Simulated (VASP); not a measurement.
**Te2Mo under several levels and settings**

How do the results for Te2Mo move with the method? The steps: reference run, equation of state by an ASE loop (PBEsol + D3(BJ)), independent-particle dielectric function (PW91), changed input and full relaxation (optPBE-vdW), changed input. The start is a cell from a database of measured crystal structures.

Program: VASP 6.6.1. Level of theory: PBE; plane waves and PAW (Te, Mo_sv), in the first sound run; inputs show where later runs differ. Results are calculated unless marked as measured.

### 1. Set-up

The structure is hexagonal, space group P6_3/mmc (No. 194). Conventional cell: a = 3.518 Å, b = 3.518 Å, c = 13.974 Å, α = 90.00°, β = 90.00°, γ = 120.00°. Te has 3 Mo at 2.72 Å nearest. Mo has 6 Te at 2.72 Å nearest. Farther neighbours and most contacts between anions are not listed.

Coordinates:

```cif
data_structure
_symmetry_space_group_name_H-M 'P 1'
_symmetry_Int_Tables_number 1
_cell_length_a 3.5182
_cell_length_b 3.5182
_cell_length_c 13.9736
_cell_angle_alpha 90.000
_cell_angle_beta 90.000
_cell_angle_gamma 120.000
_cell_volume 149.79
loop_
_atom_site_label
_atom_site_type_symbol
_atom_site_fract_x
_atom_site_fract_y
_atom_site_fract_z
_atom_site_occupancy
Te1 Te 0.66667 0.33333 0.37900 1
Te2 Te 0.33333 0.66667 0.87900 1
Te3 Te 0.66667 0.33333 0.12100 1
Te4 Te 0.33333 0.66667 0.62100 1
Mo5 Mo 0.66667 0.33333 0.75000 1
Mo6 Mo 0.33333 0.66667 0.25000 1
```

### 2. Reference run

A single point writes out density, ELF and potential. PBE, the usual starting point, adds the gradient of the density.

File INCAR:

```
SYSTEM = Te2Mo
PREC = Accurate
ENCUT = 400
EDIFF = 1E-06
NELM = 100
ISMEAR = -1
SIGMA = 0.05
LREAL = .FALSE.
ALGO = Normal
GGA = PE
NBANDS = 32
LORBIT = 11
LWAVE = .FALSE.
LCHARG = .TRUE.
ISIF = 2
LELF = .TRUE.
LVHAR = .TRUE.
```

File POSCAR:

```
Te2Mo
1.0
    3.5182000000      0.0000000000      0.0000000000
   -1.7591000000      3.0468505756      0.0000000000
    0.0000000000      0.0000000000     13.9736000000
Te Mo
4 2
Direct
    0.6666666667      0.3333333333      0.3790000000
    0.3333333333      0.6666666667      0.8790000000
    0.6666666667      0.3333333333      0.1210000000
    0.3333333333      0.6666666667      0.6210000000
    0.6666666667      0.3333333333      0.7500000000
    0.3333333333      0.6666666667      0.2500000000
```

File KPOINTS:

```
Automatic mesh
0
Gamma
9 9 2
0 0 0
```

Potentials, in the order of the species: Te and Mo_sv (PBE family, release 64).

On the command line:

```
$ mpirun -np 2 vasp_std
```

Output:

```text
[banner, memory and clock lines left out]
running    2 mpi-ranks, on    1 nodes
 distrk:  each k-point on    2 cores,    1 groups
 distr:  one band on    1 cores,    2 groups

 POSCAR found type information on POSCAR TeMo
 POSCAR found :  2 types and       6 ions
 LDA part: xc-table for (Slater+PW92), standard interpolation
 POSCAR, INCAR and KPOINTS ok, starting setup
 FFT: planning ... GRIDC
 FFT: planning ... GRID_SOFT
 FFT: planning ... GRID
 WAVECAR not read
 entering main loop
       N       E                     dE             d eps       ncg     rms          rms(c)
DAV:   1     0.328996260625E+03    0.32900E+03   -0.24374E+04  1896   0.119E+03
DAV:   2    -0.189848149917E+02   -0.34798E+03   -0.33926E+03  1960   0.303E+02
DAV:   3    -0.368006944271E+02   -0.17816E+02   -0.17529E+02  1904   0.583E+01
DAV:   4    -0.372285067897E+02   -0.42781E+00   -0.42620E+00  1904   0.909E+00
DAV:   5    -0.372416515131E+02   -0.13145E-01   -0.13141E-01  1992   0.156E+00    0.217E+01
DAV:   6    -0.364675878029E+02    0.77406E+00   -0.80661E+00  1728   0.143E+01    0.883E+00
DAV:   7    -0.364052511854E+02    0.62337E-01   -0.76051E+00  1672   0.115E+01    0.634E+00
DAV:   8    -0.359815161649E+02    0.42374E+00   -0.15549E+00  1824   0.585E+00    0.294E+00
DAV:   9    -0.359817221823E+02   -0.20602E-03   -0.24538E-01  1992   0.226E+00    0.110E+00
DAV:  10    -0.359756143613E+02    0.61078E-02   -0.42331E-02  1864   0.108E+00    0.286E-01
DAV:  11    -0.359759257065E+02   -0.31135E-03   -0.21511E-03  1968   0.238E-01    0.172E-01
DAV:  12    -0.359758336330E+02    0.92074E-04   -0.22356E-04  1808   0.745E-02    0.111E-01
DAV:  13    -0.359758149580E+02    0.18675E-04   -0.10053E-04  1904   0.527E-02    0.430E-02
DAV:  14    -0.359758168408E+02   -0.18828E-05   -0.58109E-06  1664   0.982E-03    0.361E-02
DAV:  15    -0.359758161853E+02    0.65555E-06   -0.10477E-06  1184   0.485E-03
   1 F= -.35975816E+02 E0= -.35975802E+02  d E =-.274549E-04
```

Elapsed: 45 s, on 2 MPI ranks of AMD EPYC 7R43, shared host; peak memory 0.33 GiB; 88 s of CPU time.

The logs omit lines about the potential files and the build; timing stands in the text.

From OUTCAR (step 2):

```text
ion  position               nearest neighbor table
   1  0.667  0.333  0.379-   6 2.72   6 2.72   6 2.72   3 3.61
   2  0.333  0.667  0.879-   5 2.72   5 2.72   5 2.72   4 3.61
   3  0.667  0.333  0.121-   6 2.72   6 2.72   6 2.72   1 3.61
   4  0.333  0.667  0.621-   5 2.72   5 2.72   5 2.72   2 3.61
   5  0.667  0.333  0.750-   2 2.72   4 2.72   2 2.72   4 2.72   2 2.72   4 2.72
   6  0.333  0.667  0.250-   1 2.72   3 2.72   1 2.72   3 2.72   1 2.72   3 2.72

  LATTYP: Found a hexagonal cell.
 ALAT       =     3.5182000000
 C/A-ratio  =     3.9718037633

 Subroutine GETGRP returns: Found 24 space group operations
 (whereof 12 operations were pure point group operations)

The static configuration has the point symmetry D_3d.
 The point group associated with its full space group is D_6h.

 Found     24 irreducible k-points:

   k-points           NKPTS =     24   k-points in BZ     NKDIM =     24   number of bands    NBANDS=     32

   dimension x,y,z NGX =    24 NGY =   24 NGZ =   96
   dimension x,y,z NGXF=    48 NGYF=   48 NGZF=  192

   ENCUT  =  400.0 eV  29.40 Ry    5.42 a.u.   5.74  5.74 22.79*2*pi/ulx,y,z

   NELECT =      52.0000    total number of electrons

 k-points in reciprocal lattice and weights: Automatic mesh
   0.00000000  0.00000000  0.00000000       0.006
   0.11111111  0.00000000  0.00000000       0.037
   0.22222222 -0.00000000  0.00000000       0.037
   0.33333333  0.00000000  0.00000000       0.037
   0.44444444 -0.00000000  0.00000000       0.037
   0.11111111  0.11111111  0.00000000       0.037
   0.22222222  0.11111111  0.00000000       0.074
   0.33333333  0.11111111  0.00000000       0.074
   0.44444444  0.11111111  0.00000000       0.037
[...]
0.33333333  0.22222222  0.50000000       0.074
   0.33333333  0.33333333  0.50000000       0.012

 average (electrostatic) potential at core
       1 -86.1742       2 -86.1742       3 -86.1742       4 -86.1742       5 -73.4104
       6 -73.4104

 E-fermi :   8.5233

 k-point     1 :       0.0000    0.0000    0.0000
  band No.  band energies     occupation
    ...
     22       7.0981      2.00000
     23       7.1310      2.00000
     24       7.1310      2.00000
     25       7.8384      2.00000
     26       8.1578      1.99866
     27      11.0556      0.00000
     28      11.0556      0.00000
     29      11.1873      0.00000
     30      11.1873      0.00000
     31      11.2849      0.00000
    ...

 k-point     2 :       0.1111    0.0000    0.0000
  band No.  band energies     occupation
    ...
     22       6.9148      2.00000
     23       7.0772      2.00000
     24       7.1413      2.00000
     25       7.9711      1.99997
     26       8.0543      1.99983
     27      10.5473      0.00000
     28      10.5691      0.00000
     29      10.5849      0.00000
     30      10.6847      0.00000
     31      10.8950      0.00000
    ...

 k-point     3 :       0.2222   -0.0000    0.0000
  band No.  band energies     occupation
    ...
     22       6.8130      2.00000
     23       6.8755      2.00000
     24       7.1193      2.00000
     25       7.3887      2.00000
     26       7.5208      2.00000
     27       9.4841      0.00000
     28       9.9989      0.00000
     29      10.0749      0.00000
     30      10.1859      0.00000
     31      10.5118      0.00000
    ...

  Total        2.3132351      2.3132351      3.0337538      0.0000000      0.0000000     -0.0000000
  in kB       24.7428868     24.7428868     32.4497180      0.0000000      0.0000000     -0.0000000
  external PRESSURE =      27.3118305 kB  Pullay stress =       0.0000000 kB

  energy-cutoff  :      400.00
  volume of cell :      149.79
      direct lattice vectors                 reciprocal lattice vectors
     3.518200000  0.000000000  0.000000000     0.284236257  0.164103880  0.000000000
    -1.759100000  3.046850576  0.000000000     0.000000000  0.328207759  0.000000000
     0.000000000  0.000000000 13.973600000     0.000000000  0.000000000  0.071563520

 POSITION                                       TOTAL-FORCE (eV/Angst)
 -----------------------------------------------------------------------------------
      1.75910      1.01562      5.29599        -0.000000     -0.000000      0.194221
     -0.00000      2.03123     12.28279         0.000000     -0.000000      0.194221
      1.75910      1.01562      1.69081        -0.000000     -0.000000     -0.194221
     -0.00000      2.03123      8.67761         0.000000     -0.000000     -0.194221
      1.75910      1.01562     10.48020         0.000000      0.000000      0.000000
     -0.00000      2.03123      3.49340        -0.000000     -0.000000      0.000000
 -----------------------------------------------------------------------------------
    total drift:                               -0.000000      0.000000     -0.000000

  FREE ENERGIE OF THE ION-ELECTRON SYSTEM (eV)
  ---------------------------------------------------
  free  energy   TOTEN  =       -35.9758161853 eV

  energy  without entropy=      -35.9757887304  energy(sigma->0) =      -35.97580246

 total charge
# of ion       s       p       d       tot
------------------------------------------
    1        1.386   1.979   0.064   3.429
    2        1.386   1.979   0.064   3.429
    3        1.386   1.979   0.064   3.429
    4        1.386   1.979   0.064   3.429
    5        2.255   6.148   3.991  12.395
    6        2.255   6.148   3.991  12.395
--------------------------------------------------
tot         10.056  20.210   8.240  38.506

[... 3 further parts left out ...]
```

The gap is read on the k-mesh alone, so it is an upper bound where the band edges lie off the mesh. At this level the cell is under a pressure of 2.7 GPa, so at these settings it is away from equilibrium.

This step gave:

| Quantity | Value |
| --- | --- |
| SCF cycles | 15 |
| electrons | 52 |
| bands | 32 |
| irreducible k-points | 24 |
| symmetry operations | 24 |
| free energy (TOTEN) | -35.98 eV |
| Fermi energy | 8.523 eV |
| pressure | 2.731 GPa |
| metallic | no |
| valence top at k | 0, 0, 0 |
| conduction bottom at k | 0.2222, 0.2222, 0 |
| least direct gap at k | 0.3333, 0.3333, 0 |
| gap on the k-mesh | 0.7750 eV |
| least direct gap on the k-mesh | 1.040 eV |

Force by atom:

| atom | x (eV/Å) | y (eV/Å) | z (eV/Å) | size |
| --- | --- | --- | --- | --- |
| Te1 | 0.000 | 0.000 | 0.194 | 0.194 |
| Te2 | 0.000 | 0.000 | 0.194 | 0.194 |
| Te3 | 0.000 | 0.000 | -0.194 | 0.194 |
| Te4 | 0.000 | 0.000 | -0.194 | 0.194 |
| Mo5 | 0.000 | 0.000 | 0.000 | 0.000 |
| Mo6 | 0.000 | 0.000 | 0.000 | 0.000 |

Electrostatic potential energy in the ac plane at fractional y = 0.333, with atoms of Te and Mo within 0.2 Å of it. With pseudopotentials it is smooth inside the atoms' cores, unlike the true potential.

Values in eV, 24 rows by 14 columns, each cell a mean:
```
  3   2   2   2   2   3   3   3   3   3   3   3   3   3
 -1  -3  -3  -3  -2   0   1   2   3   3   3   3   2   1
 -5  -9 -13 -11  -7  -3  -1   1   2   3   2   2   0  -2
 -4  -6  -8  -7  -5  -3  -1  -1  -1  -2  -2  -1  -1  -2
 -2  -1  -1  -1  -1  -3 -10 -23 -32 -37 -35 -27 -15  -6
 -3   0   1   1  -2 -11 -30 -51 -62 -67 -65 -56 -41 -20
 -2   0   1   1  -1  -8 -24 -45 -56 -61 -59 -50 -34 -16
 -2  -2  -2  -2  -2  -2  -4 -11 -17 -21 -19 -14  -7  -3
 -5  -8 -11 -10  -6  -3  -1   0   1   1   1   1   0  -2
 -4  -7 -10  -9  -5  -3   0   2   2   3   3   2   1  -1
  0  -1  -1  -1   0   1   2   3   3   3   3   3   2   2
  3   3   3   3   3   3   3   3   3   3   3   3   3   3
  3   3   3   3   3   2   1   0  -2  -2  -2  -1   0   2
 -1   2   2   2   0  -3 -11 -32 -48 -56 -53 -39 -20  -6
 -4   0   1   1  -2 -12 -40 -75 -86 -86 -86 -81 -57 -24
 -3   0   1   1  -2  -7 -26 -59 -75 -80 -78 -66 -41 -15
 -2  -2  -3  -2  -2  -2  -4 -10 -17 -21 -19 -12  -6  -3
 -4  -9 -12 -11  -6  -3  -1   0   0   0   0   0   0  -2
 -3  -7  -9  -8  -5  -2  -1  -1  -1  -2  -2  -1  -1  -2
 -2  -1  -1  -1  -1  -3  -8 -23 -36 -43 -40 -28 -14  -5
 -4   0   1   1  -2 -10 -36 -71 -84 -86 -85 -78 -53 -21
 -3   0   2   1  -2  -9 -32 -66 -81 -84 -83 -74 -49 -18
  1   2   3   3   1  -1  -4 -15 -25 -31 -28 -19  -9  -2
  3   3   3   3   3   3   2   2   1   1   1   1   2   3
```
Columns run along a (3.5 Å; values clipped at the 3rd and 97th percentile), rows up along c (14.0 Å). Atoms in or near the plane, at fractional coordinates: Te at (0.67, 0.38), Te at (0.67, 0.12), Mo at (0.67, 0.75).

ELF in the ac plane at fractional y = 0.333, with atoms of Te and Mo within 0.2 Å of it. It is the smooth field of the valence electrons, not physical close to the nuclei.

Values, 24 rows by 14 columns, each cell a mean:
```
0.28 0.40 0.46 0.43 0.32 0.20 0.11 0.06 0.06 0.06 0.06 0.06 0.08 0.14
0.68 0.78 0.81 0.80 0.72 0.58 0.36 0.16 0.08 0.06 0.07 0.12 0.26 0.47
0.74 0.78 0.79 0.79 0.76 0.68 0.54 0.34 0.22 0.18 0.19 0.29 0.45 0.62
0.69 0.72 0.72 0.72 0.70 0.64 0.51 0.33 0.25 0.22 0.23 0.30 0.42 0.58
0.41 0.51 0.55 0.54 0.45 0.34 0.29 0.38 0.49 0.54 0.52 0.43 0.32 0.29
0.20 0.27 0.34 0.31 0.22 0.23 0.47 0.70 0.63 0.48 0.56 0.70 0.60 0.33
0.23 0.32 0.39 0.36 0.26 0.23 0.39 0.64 0.67 0.61 0.64 0.67 0.52 0.29
0.53 0.61 0.63 0.62 0.57 0.45 0.33 0.29 0.34 0.37 0.36 0.31 0.30 0.38
0.72 0.74 0.74 0.74 0.73 0.68 0.56 0.37 0.27 0.22 0.24 0.33 0.47 0.62
0.74 0.79 0.81 0.81 0.76 0.67 0.50 0.28 0.17 0.13 0.14 0.23 0.39 0.59
0.59 0.71 0.76 0.74 0.64 0.47 0.27 0.11 0.05 0.04 0.04 0.08 0.18 0.36
0.14 0.21 0.26 0.24 0.17 0.11 0.09 0.12 0.16 0.19 0.18 0.14 0.10 0.09
0.22 0.09 0.05 0.06 0.16 0.36 0.58 0.76 0.83 0.86 0.85 0.79 0.67 0.48
0.60 0.28 0.12 0.18 0.48 0.75 0.87 0.91 0.90 0.90 0.90 0.91 0.89 0.83
0.68 0.43 0.24 0.31 0.60 0.78 0.83 0.79 0.69 0.61 0.65 0.76 0.82 0.82
0.64 0.42 0.27 0.33 0.56 0.73 0.79 0.76 0.67 0.59 0.63 0.73 0.79 0.78
0.36 0.22 0.16 0.18 0.30 0.47 0.60 0.66 0.64 0.62 0.63 0.66 0.64 0.55
0.19 0.21 0.23 0.22 0.19 0.20 0.24 0.29 0.29 0.29 0.29 0.29 0.27 0.22
0.21 0.19 0.19 0.19 0.20 0.25 0.34 0.40 0.41 0.40 0.40 0.40 0.37 0.30
0.48 0.28 0.19 0.22 0.40 0.59 0.71 0.73 0.70 0.67 0.68 0.72 0.73 0.67
0.68 0.45 0.28 0.35 0.60 0.76 0.80 0.75 0.63 0.54 0.58 0.71 0.79 0.79
0.67 0.39 0.20 0.27 0.57 0.78 0.85 0.84 0.78 0.73 0.76 0.82 0.85 0.83
0.50 0.21 0.09 0.13 0.38 0.68 0.84 0.91 0.92 0.92 0.92 0.91 0.88 0.79
0.12 0.07 0.06 0.06 0.09 0.19 0.35 0.53 0.64 0.68 0.66 0.57 0.43 0.27
```
Columns run along a (3.5 Å), rows up along c (14.0 Å). Atoms in or near the plane, at fractional coordinates: Te at (0.67, 0.38), Te at (0.67, 0.12), Mo at (0.67, 0.75).

Valence density in the ac plane at fractional y = 0.333, with atoms of Te and Mo within 0.2 Å of it. It is the smooth field of the valence electrons, not physical close to the nuclei.

Ten steps, logarithmic in the rise over the least value, from '0' (-0.2 e/Å³) to '9' (6.8 e/Å³), each cell a mean:
```
33333333333333
44444433333334
44444444333444
44444444444444
44444456777654
44444568999975
44444568999875
44444445666554
44444444444444
44444443333344
44444333333333
33333333333333
33333334444443
43334445555554
44344454302455
44444455434455
44444445555544
45554444444444
44444444444444
44444455555554
44444554312455
44334455433455
33333445555544
33333333444333
```
Columns run along a (3.5 Å), rows up along c (14.0 Å). Atoms in or near the plane, at fractional coordinates: Te at (0.67, 0.38), Te at (0.67, 0.12), Mo at (0.67, 0.75).

The pressure is 2.73 GPa and the largest force 0.194 eV/Å, so the cell is not at a minimum at these settings.

[end of part 1 of 3]

[Lines on the potential files, build, host, timing and source positions are cut from VASP's logs without a mark.]

[Logs are printed without paths, hosts, clocks, repeated set-up lines and the standing remarks that a program may print on its own settings, such as how far it seeks lower states.]

[Hosts, paths, dates, database ids (printed as entryN), source tags and the programs' standing remarks are cut or masked in the printed files.]

[A measured line is paired with the nearest computed mode of its activity, which favours agreement.]

[In band tables of VASP the shares of atoms and orbitals are scaled to a sum of 1 inside the atoms' spheres.]
